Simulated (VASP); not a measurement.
# InTe2 in VASP: work function with PBE

Aim: the work function of InTe2 with PBE.

Program: VASP 6.6.1. These are calculated values, not measurements. Logs are shortened: lines on timing, memory, paths and dates and some standing lists are left out, and cuts for length are marked.

**1. The cell of the first run**

The cell holds a slab with vacuum, 6 atoms: a = 4.474 Å, b = 6.449 Å, c = 21.707 Å, α = 90.00°, β = 90.00°, γ = 90.00°.

**2. Work function, PBE (the (0 1 0) slab of In2Te3, cut from the database cell, not relaxed)**

INCAR reads:

```
PREC = Accurate
ENCUT = 520
EDIFF = 1E-6
ISMEAR = 0
SIGMA = 0.05
LREAL = F
LASPH = T
NELM = 80
ALGO = Fast
ISIF = 2
LWAVE = F
LCHARG = T
LDIPOL = T
IDIPOL = 3
DIPOL = 0.5 0.5 0.500
GGA = PE
LELF = T
LVHAR = T
LVACPOTAV = T
```

KPOINTS reads:

```
regular mesh
0
Gamma
  6 4 1
```

POSCAR reads:

```
InTe2
1.0
    4.4741830000      0.0000000000      0.0000000000
    0.0000000000      6.4487166250      0.0000000000
    0.0000000000      0.0000000000     21.7067840950
Te In
4 2
Direct
    0.5000000000      0.4731835000      0.3455141014
    0.0000000000      0.0234335000      0.4397192934
    0.5000000000      0.5234335000      0.5602807066
    0.0000000000      0.9731835000      0.6544858986
    0.5000000000      0.7400540000      0.4451927288
    0.0000000000      0.2400540000      0.5548072712
```

Potentials or basis: VASP PAW PBE potentials, release 64 (Te, In_d).

Run with:

```
$ cat potpaw_PBE.64/Te/POTCAR potpaw_PBE.64/In_d/POTCAR > POTCAR
$ mpirun -np 1 vasp_std > vasp.out
```

OUTCAR:

```text
PREC = Accurate
   ENCUT = 520
   EDIFF = 1E-6
   ISMEAR = 0
   LREAL = F
   LASPH = T
   NELM = 80
   ISIF = 2
   GGA = PE

 ion  position               nearest neighbor table
   1  0.500  0.473  0.346-   5 2.76
   2  0.000  0.023  0.440-   6 2.86   5 2.89   5 2.89
   3  0.500  0.523  0.560-   5 2.86   6 2.89   6 2.89
   4  0.000  0.973  0.654-   6 2.76
   5  0.500  0.740  0.445-   1 2.76   3 2.86   2 2.89   2 2.89
   6  0.000  0.240  0.555-   4 2.76   2 2.86   3 2.89   3 2.89

  LATTYP: Found a simple orthorhombic cell.
 ALAT       =     4.4741830000
 B/A-ratio  =     1.4413171354
 C/A-ratio  =     4.8515637592

  Lattice vectors:

 A1 = (   4.4741830000,   0.0000000000,   0.0000000000)
 A2 = (   0.0000000000,   6.4487166250,   0.0000000000)
 A3 = (   0.0000000000,   0.0000000000,  21.7067840950)

Analysis of symmetry for initial positions (statically):
=====================================================================
 Subroutine PRICEL returns:
 Original cell was already a primitive cell.

 Routine SETGRP: Setting up the symmetry group for a
 simple orthorhombic supercell.

 Subroutine GETGRP returns: Found  4 space group operations
 (whereof  2 operations were pure point group operations)
 out of a pool of  8 trial point group operations.

The static configuration has the point symmetry C_1h.
 The point group associated with its full space group is C_2v.

Analysis of symmetry for dynamics (positions and initial velocities):
=====================================================================
 Subroutine PRICEL returns:
 Original cell was already a primitive cell.

 Routine SETGRP: Setting up the symmetry group for a
 simple orthorhombic supercell.

 Subroutine GETGRP returns: Found  4 space group operations
 (whereof  2 operations were pure point group operations)
 out of a pool of  8 trial point group operations.

The dynamic configuration has the point symmetry C_1h.
 The point group associated with its full space group is C_2v.

 Subroutine INISYM returns: Found  4 space group operations
 (whereof  2 operations are pure point group operations),
 and found     1 'primitive' translations

----------------------------------------------------------------------------------------

                                     Primitive cell

  volume of cell :     626.3002
[... 83 lines left out ...]
   NELM   =     80;   NELMIN=  2; NELMDL= -5     # of ELM steps
   EDIFF  = 0.1E-05   stopping-criterion for ELM
   LREAL  =      F    real-space projection
[... 7 lines left out ...]
   TEBEG  =    0.0;   TEEND  =   0.0 temperature during run
   PSTRESS=    0.0 pullay stress
   NELECT =      50.0000    total number of electrons
   NUPDOWN=      -1.0000    fix difference up-down
   EMIN   =  10.00;   EMAX   =-10.00  energy-range for DOS
   EFERMI =   0.00;   METHOD = LEGACY
   ISMEAR =     0;   SIGMA  =   0.05  broadening in eV -4-tet -1-fermi 0-gaus
   EFERMI_NEDOS =   21; number of points for ismear=-14 and -15
   IALGO  =     68    algorithm
   IMIX   =      4    mixing-type and parameters
     AMIX     =   0.40;   BMIX     =  1.00
     AMIX_MAG =   1.60;   BMIX_MAG =  1.00
  volume/ion in A,a.u.               =     104.38       704.41
  Fermi-wavevector in a.u.,A,eV,Ry     =   0.704916  1.332098  6.760823  0.496906
  Thomas-Fermi vector in A             =   1.790287
   LORBIT       =      0    0 simple, 1 ext, 2 COOP (PROOUT), +10 PAW based schemes
   GGA     = PE    functional components
   LHFCALC =     F    Hartree Fock is set to
   AEXX    =    0.0000 exact exchange contribution
   IVDW    =     0    specifies the selected vdW correction
   LEPSILON=     F    determine dielectric tensor
   LRPA    =     F    only Hartree local field effects (RPA)
 non-spin polarized calculation
 RMM-DIIS sequential band-by-band and
 Gauss-broadening in eV      SIGMA  =   0.05
  energy-cutoff  :      520.00
  volume of cell :      626.30
 maximum number of plane-waves:     16915
 NGX is ok and might be reduce to    36
   NGX = 17   NGY = 23   NGZ = 81

 dipolmoment           0.000000      0.000000     -0.000000 electrons x Angstroem

 number of electron      50.0000006 magnetization

 dipolmoment           0.000000      0.000000      0.000000 electrons x Angstroem

 Free energy of the ion-electron system (eV)
  ---------------------------------------------------
  ext. energy  EPLUGINS =         0.00000000
  ---------------------------------------------------
  free energy    TOTEN  =       -17.29326975 eV

  energy without entropy =      -17.28167074  energy(sigma->0) =      -17.28747024

 E-fermi :  -2.2665     XC(G=0):  -3.7341

 val. band max:       -2.2720824573   @ k =   0.0000   0.2500   0.0000
 cond. band min:      -2.2097771857   @ k =   0.1667   0.0000   0.0000
 fundamental gap:      0.0623052716
 Fermi energy:        -2.2665085958

 k-point     1 :       0.0000    0.0000    0.0000
  band No.  band energies     occupation
      1     -16.6390      2.00000
      2     -16.5877      2.00000
      3     -16.5773      2.00000
      4     -16.5643      2.00000
      5     -16.5541      2.00000
      6     -16.5450      2.00000
[... 385 lines left out ...]
     29       1.8312      0.00000
     30       1.8345      0.00000

------------------------ aborting loop because EDIFF is reached ----------------------------------------

  FORCE on cell =-STRESS in cart. coord.  units (eV):
  Direction    XX          YY          ZZ          XY          YZ          ZX
  --------------------------------------------------------------------------------------
  -------------------------------------------------------------------------------------
  Total       -3.9169082     -1.9227261     -0.2508709      0.0000000      0.0000000      0.0000000
  in kB      -10.0200861     -4.9186451     -0.6417684      0.0000000      0.0000000      0.0000000
  external PRESSURE =      -5.1934998 kB  Pullay stress =       0.0000000 kB

 VOLUME and BASIS-vectors are now :
 -----------------------------------------------------------------------------
  energy-cutoff  :      520.00
  volume of cell :      626.30
      direct lattice vectors                 reciprocal lattice vectors
     4.474183000  0.000000000  0.000000000     0.223504492  0.000000000  0.000000000
     0.000000000  6.448716625  0.000000000     0.000000000  0.155069614  0.000000000
     0.000000000  0.000000000 21.706784095     0.000000000  0.000000000  0.046068547

 POSITION                                       TOTAL-FORCE (eV/Angst)
 -----------------------------------------------------------------------------------
      2.23709      3.05143      7.50000         0.000000      0.004265      0.237000
      0.00000      0.15112      9.54489         0.000000      0.152290     -0.318783
      2.23709      3.37547     12.16189         0.000000      0.152290      0.318783
      0.00000      6.27578     14.20678         0.000000      0.004265     -0.237000
      2.23709      4.77240      9.66370         0.000000     -0.156556     -0.203609
      0.00000      1.54804     12.04308         0.000000     -0.156556      0.203609
 -----------------------------------------------------------------------------------
    total drift:                                0.000000      0.000494      0.000001

  FREE ENERGIE OF THE ION-ELECTRON SYSTEM (eV)
  ---------------------------------------------------
  free  energy   TOTEN  =       -17.2932697462 eV

  energy  without entropy=      -17.2816707377  energy(sigma->0) =      -17.28747024

 vacuum level on the upper side and lower side of the slab         3.404         3.404
```

OSZICAR:

```text
N       E                     dE             d eps       ncg     rms          rms(c)
DAV:   1     0.368563057069E+03    0.36856E+03   -0.18031E+04   784   0.125E+03
DAV:   2     0.192194921684E+02   -0.34934E+03   -0.34500E+03   960   0.282E+02
DAV:   3    -0.158317457091E+02   -0.35051E+02   -0.34706E+02   840   0.112E+02
[... 15 lines left out ...]
RMM:  19    -0.172932475621E+02   -0.25372E-04   -0.29671E-06   591   0.751E-03    0.737E-02
RMM:  20    -0.172932631099E+02   -0.15548E-04   -0.31033E-06   581   0.122E-02    0.926E-02
RMM:  21    -0.172932686481E+02   -0.55382E-05   -0.93492E-07   442   0.810E-03    0.107E-01
RMM:  22    -0.172932704455E+02   -0.17973E-05   -0.71210E-07   421   0.867E-03    0.113E-01
RMM:  23    -0.172932697462E+02    0.69926E-06   -0.49435E-07   420   0.573E-03
   1 F= -.17293270E+02 E0= -.17287470E+02  d E =-.115990E-01
```

It took 5.8 min on 1 thread of Intel Xeon Platinum 8375C at 2.90GHz (Ice Lake), shared host; peak memory 0.66 GiB.

Results:

| Property | Result |
| --- | --- |
| Free energy | -17.2933 eV |
| Largest force | 0.353 eV/Å |
| Band gap on the k mesh | none (metal or under the smearing width) |
| Work function of the upper face | 5.67 eV |
| Work function of the lower face | 5.67 eV |

Forces on the atoms (eV/Å):
```
Te   0.000  0.004  0.237
Te   0.000  0.152 -0.319
Te   0.000  0.152  0.319
Te   0.000  0.004 -0.237
In   0.000 -0.157 -0.204
In   0.000 -0.157  0.204
```

Spin-orbit coupling is left out, which matters for the levels of Te.
